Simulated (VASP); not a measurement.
# Cs3Tl (I4/mmm) in VASP: single point with PBE

Aim: the single point of Cs3Tl with PBE.

Everything below comes from runs of VASP 6.6.1. Logs are shortened: lines on timing, memory, paths and dates and some standing lists are left out, and cuts for length are marked.

## 1. The cell of the first run

It takes space group I4/mmm (No. 139, tetragonal). Conventional cell: a = 6.344 Å, b = 6.344 Å, c = 12.681 Å, α = 90.00°, β = 90.00°, γ = 90.00°. Within 5.9 Å of Cs (site symmetry -4m2) lie 8 Cs at 4.48 to 4.49 Å and 4 Tl at 4.48 Å. Cs (site symmetry 4/mmm) has 8 Cs at 4.48 Å and 4 Tl at 4.49 Å within 5.9 Å. Within 5.9 Å of Tl (site symmetry 4/mmm) lie 12 Cs at 4.48 to 4.49 Å.

## 2. Single point, PBE (Rb replaced by Cs, lengths x 1.054, strained)

Input file INCAR:

```
SYSTEM = Cs3Tl
PREC = Accurate
ENCUT = 520
EDIFF = 1E-6
ISMEAR = 0
SIGMA = 0.1
LREAL = .False.
LASPH = .True.
NELM = 100
ALGO = Normal
ISIF = 2
LWAVE = .False.
LCHARG = .True.
GGA = PE
LELF = .True.
LVHAR = .True.
NBANDS = 28
```

Input file KPOINTS:

```
regular mesh
0
Gamma
  10 10 10
  0 0 0
```

Input file POSCAR:

```
Cs3Tl
1.0
   -3.1717890874      3.1717890874      6.3405362317
    3.1717890874     -3.1717890874      6.3405362317
    3.1717890874      3.1717890874     -6.3405362317
Cs Tl
3 1
Direct
    0.2500000000      0.7500000000      0.5000000000
    0.7500000000      0.2500000000      0.5000000000
    0.5000000000      0.5000000000      0.0000000000
    0.0000000000      0.0000000000      0.0000000000
```

Potentials or basis: VASP PAW PBE potentials, release 64 (Cs_sv, Tl_d).

Launch:

```sh
> cat potpaw_PBE.64/Cs_sv/POTCAR potpaw_PBE.64/Tl_d/POTCAR > POTCAR
> mpirun -np 1 vasp_std > vasp.out
```

OUTCAR:

```text
SYSTEM = Cs3Tl
   PREC = Accurate
   ENCUT = 520
   EDIFF = 1E-6
   ISMEAR = 0
   LREAL = .False.
   LASPH = .True.
   NELM = 100
   ISIF = 2
   GGA = PE

 ion  position               nearest neighbor table
   1  0.250  0.750  0.500-
   2  0.750  0.250  0.500-
   3  0.500  0.500  0.000-
   4  0.000  0.000  0.000-

  LATTYP: Found a body centered tetragonal cell.
 ALAT       =     6.3435781748
 C/A-ratio  =     1.9990409378

  Lattice vectors:

 A1 = (  -3.1717890874,   3.1717890874,   6.3405362317)
 A2 = (   3.1717890874,  -3.1717890874,   6.3405362317)
 A3 = (   3.1717890874,   3.1717890874,  -6.3405362317)

Analysis of symmetry for initial positions (statically):
=====================================================================
 Subroutine PRICEL returns:
 Original cell was already a primitive cell.

 Routine SETGRP: Setting up the symmetry group for a
 body centered tetragonal supercell.

 Subroutine GETGRP returns: Found 16 space group operations
 (whereof 16 operations were pure point group operations)
 out of a pool of 16 trial point group operations.

The static configuration has the point symmetry D_4h.

Analysis of symmetry for dynamics (positions and initial velocities):
=====================================================================
 Subroutine PRICEL returns:
 Original cell was already a primitive cell.

 Routine SETGRP: Setting up the symmetry group for a
 body centered tetragonal supercell.

 Subroutine GETGRP returns: Found 16 space group operations
 (whereof 16 operations were pure point group operations)
 out of a pool of 16 trial point group operations.

The dynamic configuration has the point symmetry D_4h.

 Subroutine INISYM returns: Found 16 space group operations
 (whereof 16 operations are pure point group operations),
 and found     1 'primitive' translations

----------------------------------------------------------------------------------------

                                     Primitive cell

  volume of cell :     255.1494

  direct lattice vectors                    reciprocal lattice vectors
    -3.171789087  3.171789087  6.340536232     0.000000000  0.157639738  0.078857684
     3.171789087 -3.171789087  6.340536232     0.157639738  0.000000000  0.078857684
     3.171789087  3.171789087 -6.340536232     0.157639738  0.157639738  0.000000000

  length of vectors
     7.766781298  7.766781298  7.766781298     0.176263499  0.176263499  0.222936255

  position of ions in fractional coordinates (direct lattice)
     0.250000000  0.750000000  0.500000000
     0.750000000  0.250000000  0.500000000
     0.500000000  0.500000000  0.000000000
     0.000000000  0.000000000  0.000000000

  ion indices of the primitive-cell ions
   primitive index   ion index
                 1           1
                 2           2
                 3           3
                 4           4

----------------------------------------------------------------------------------------

 KPOINTS: regular mesh

Automatic generation of k-mesh.
 Grid dimensions read from file:
 generate k-points for:   10   10   10

 Generating k-lattice:

  Cartesian coordinates                     Fractional coordinates (reciprocal lattice)
     0.000000000  0.015763974  0.007885768     0.100000000  0.000000000 -0.000000000
     0.015763974  0.000000000  0.007885768     0.000000000  0.100000000 -0.000000000
     0.015763974  0.015763974  0.000000000     0.000000000  0.000000000  0.100000000

  Length of vectors
     0.017626350  0.017626350  0.022293626

  Shift w.r.t. Gamma in fractional coordinates (k-lattice)
     0.000000000  0.000000000  0.000000000

 Subroutine IBZKPT returns following result:
 ===========================================

 Found    102 irreducible k-points:

 Following reciprocal coordinates:
            Coordinates               Weight
  0.000000  0.000000  0.000000      1.000000
  0.100000  0.000000 -0.000000      8.000000
  0.200000  0.000000 -0.000000      8.000000
  0.300000  0.000000  0.000000      8.000000
  0.400000  0.000000 -0.000000      8.000000
  0.500000  0.000000 -0.000000      4.000000
[... 16 lines left out ...]
  0.300000  0.300000  0.000000      8.000000
  0.400000  0.300000  0.000000     16.000000
 [... further k-points ...]
   k-points           NKPTS =    102   k-points in BZ     NKDIM =    102   number of bands    NBANDS=     28
   number of dos      NEDOS =    301   number of ions     NIONS =      4
   total plane-waves  NPLWV = 216000
   dimension x,y,z NGX =    60 NGY =   60 NGZ =   60
   dimension x,y,z NGXF=   120 NGYF=  120 NGZF=  120
   ions per type =               3   1
   NGX,Y,Z   is equivalent  to a cutoff of  12.84, 12.84, 12.84 a.u.
   NGXF,Y,Z  is equivalent  to a cutoff of  25.69, 25.69, 25.69 a.u.
 SYSTEM =  Cs3Tl
   PREC   = accura    normal or accurate (medium, high low for compatibility)
   ISTART =      0    job   : 0-new  1-cont  2-samecut
   ICHARG =      2    charge: 1-file 2-atom 10-const
   ISPIN  =      1    spin polarized calculation?
   LNONCOLLINEAR =      F non collinear calculations
   LSORBIT =      F    spin-orbit coupling
   LASPH  =      T    aspherical Exc in radial PAW
   ENCUT  =  520.0 eV  38.22 Ry    6.18 a.u.  14.44 14.44 14.44*2*pi/ulx,y,z
   NELM   =    100;   NELMIN=  2; NELMDL= -5     # of ELM steps
   EDIFF  = 0.1E-05   stopping-criterion for ELM
   LREAL  =      F    real-space projection
   EDIFFG = 0.1E-04   stopping-criterion for IOM
   NSW    =      0    number of steps for IOM
   IBRION =     -1    ionic relax: 0-MD 1-quasi-New 2-CG
   NFREE  =      0    steps in history (QN), initial steepest desc. (CG)
   ISIF   =      2    stress and relaxation
   ISYM   =      2    0-nonsym 1-usesym 2-fastsym
   POTIM  = 0.5000    time-step for ionic-motion
   TEBEG  =    0.0;   TEEND  =   0.0 temperature during run
   PSTRESS=    0.0 pullay stress
   NELECT =      40.0000    total number of electrons
   NUPDOWN=      -1.0000    fix difference up-down
   EMIN   =  10.00;   EMAX   =-10.00  energy-range for DOS
   EFERMI =   0.00;   METHOD = LEGACY
   ISMEAR =     0;   SIGMA  =   0.10  broadening in eV -4-tet -1-fermi 0-gaus
   EFERMI_NEDOS =   21; number of points for ismear=-14 and -15
   IALGO  =     38    algorithm
   IMIX   =      4    mixing-type and parameters
     AMIX     =   0.40;   BMIX     =  1.00
     AMIX_MAG =   1.60;   BMIX_MAG =  1.00
  volume/ion in A,a.u.               =      63.79       430.46
  Fermi-wavevector in a.u.,A,eV,Ry     =   0.882734  1.668126 10.601928  0.779220
  Thomas-Fermi vector in A             =   2.003406
   LORBIT       =      0    0 simple, 1 ext, 2 COOP (PROOUT), +10 PAW based schemes
   GGA     = PE    functional components
   LHFCALC =     F    Hartree Fock is set to
   AEXX    =    0.0000 exact exchange contribution
   IVDW    =     0    specifies the selected vdW correction
   LEPSILON=     F    determine dielectric tensor
   LRPA    =     F    only Hartree local field effects (RPA)
 non-spin polarized calculation
 Gauss-broadening in eV      SIGMA  =   0.10
  energy-cutoff  :      520.00
  volume of cell :      255.15
 maximum number of plane-waves:      6907
 NGX is ok and might be reduce to    60
   NGX = 29   NGY = 29   NGZ = 29

 number of electron      40.0000001 magnetization

 Free energy of the ion-electron system (eV)
  ---------------------------------------------------
  ext. energy  EPLUGINS =         0.00000000
  ---------------------------------------------------
  free energy    TOTEN  =        -4.43148879 eV

  energy without entropy =       -4.40013575  energy(sigma->0) =       -4.41581227

 E-fermi :   2.0451     XC(G=0):  -7.0241

 val. band max:        2.0395376010   @ k =   0.2000   0.2000   0.1000
 cond. band min:       2.0500023740   @ k =   0.3000   0.1000   0.1000
 fundamental gap:      0.0104647730
 Fermi energy:         2.0451371123

 k-point     1 :       0.0000    0.0000    0.0000
  band No.  band energies     occupation
      1     -21.6538      2.00000
      2     -21.5041      2.00000
      3     -21.4603      2.00000
      4      -9.4313      2.00000
      5      -9.4303      2.00000
      6      -9.3812      2.00000
[... 20 lines left out ...]
     27       4.3706      0.00000
     28       4.3706      0.00000

 k-point     2 :       0.1000    0.0000   -0.0000
  band No.  band energies     occupation
      1     -21.6530      2.00000
      2     -21.5035      2.00000
      3     -21.4617      2.00000
      4      -9.4321      2.00000
      5      -9.4300      2.00000
      6      -9.3812      2.00000
[... 20 lines left out ...]
     27       4.3174      0.00000
     28       4.3321      0.00000

 k-point     3 :       0.2000    0.0000   -0.0000
  band No.  band energies     occupation
      1     -21.6510      2.00000
      2     -21.5017      2.00000
      3     -21.4655      2.00000
      4      -9.4339      2.00000
      5      -9.4292      2.00000
      6      -9.3809      2.00000
[... 20 lines left out ...]
     27       4.2609      0.00000
     28       4.3016      0.00000

 k-point     4 :       0.3000    0.0000    0.0000
  band No.  band energies     occupation
      1     -21.6485      2.00000
      2     -21.4983      2.00000
      3     -21.4714      2.00000
      4      -9.4362      2.00000
      5      -9.4281      2.00000
      6      -9.3803      2.00000
[... 578 lines left out ...]
     27       4.1899      0.00000
     28       4.3767      0.00000

 k-point    23 :       0.3000    0.3000    0.0000
  band No.  band energies     occupation
      1     -21.6446      2.00000
      2     -21.4953      2.00000
      3     -21.4779      2.00000
      4      -9.4352      2.00000
      5      -9.4255      2.00000
      6      -9.3786      2.00000
[... 20 lines left out ...]
     27       4.3492      0.00000
     28       4.9729      0.00000

 k-point    24 :       0.4000    0.3000    0.0000
  band No.  band energies     occupation
      1     -21.6439      2.00000
      2     -21.4916      2.00000
      3     -21.4822      2.00000
      4      -9.4347      2.00000
      5      -9.4250      2.00000
      6      -9.3795      2.00000
[... 20 lines left out ...]
     27       4.3973      0.00000
     28       4.9335      0.00000

 [... further k-points ...]
[... 5 lines left out ...]
  --------------------------------------------------------------------------------------
  -------------------------------------------------------------------------------------
  Total        0.6712900      0.6712900      0.4394769      0.0000000      0.0000000      0.0000000
  in kB        4.2152778      4.2152778      2.7596377      0.0000000      0.0000000      0.0000000
  external PRESSURE =       3.7300644 kB  Pullay stress =       0.0000000 kB

 VOLUME and BASIS-vectors are now :
 -----------------------------------------------------------------------------
  energy-cutoff  :      520.00
  volume of cell :      255.15
      direct lattice vectors                 reciprocal lattice vectors
    -3.171789087  3.171789087  6.340536232     0.000000000  0.157639738  0.078857684
     3.171789087 -3.171789087  6.340536232     0.157639738  0.000000000  0.078857684
     3.171789087  3.171789087 -6.340536232     0.157639738  0.157639738  0.000000000

 POSITION                                       TOTAL-FORCE (eV/Angst)
 -----------------------------------------------------------------------------------
      3.17179      0.00000      3.17027        -0.000000     -0.000000      0.000000
      0.00000      3.17179      3.17027         0.000000      0.000000     -0.000000
      0.00000      0.00000      6.34054        -0.000000     -0.000000     -0.000000
      0.00000      0.00000      0.00000        -0.000000     -0.000000     -0.000000
 -----------------------------------------------------------------------------------
    total drift:                               -0.000000     -0.000000      0.000000

  FREE ENERGIE OF THE ION-ELECTRON SYSTEM (eV)
  ---------------------------------------------------
  free  energy   TOTEN  =        -4.4314887936 eV

  energy  without entropy=       -4.4001357480  energy(sigma->0) =       -4.41581227
```

Wall time 10 min (1 thread of Intel Xeon Platinum 8488C (Sapphire Rapids), shared host); peak memory 0.89 GiB.

What came out:

```yaml
Free_energy: -4.4315 eV
Pressure: 0.4 GPa
Band_gap_on_the_k_mesh: zero (bands 20 and 21 overlap by 0.60 eV)
```

Levels at points of the mesh, in eV from the Fermi level:
```tsv
k point	band 17	band 18	band 19	band 20	band 21	band 22	band 23	band 24
(0.00, 0.00, 0.00)	-10.18	-6.02	-0.67	-0.17	0.31	0.31	0.97	1.31
(0.50, 0.00, 0.00)	-10.19	-5.85	-0.99	-0.20	0.13	1.02	1.05	1.79
(0.50, 0.50, 0.00)	-10.16	-5.88	-0.55	0.13	0.23	0.47	0.62	1.72
(0.50, 0.50, 0.50)	-10.21	-5.89	-1.15	0.09	0.75	0.75	0.81	1.33
```

Caveat: the cell differs from its parent crystal (Rb replaced by Cs, lengths x 1.054, strained); spin-orbit coupling is left out, which moves the levels of the heavy elements.
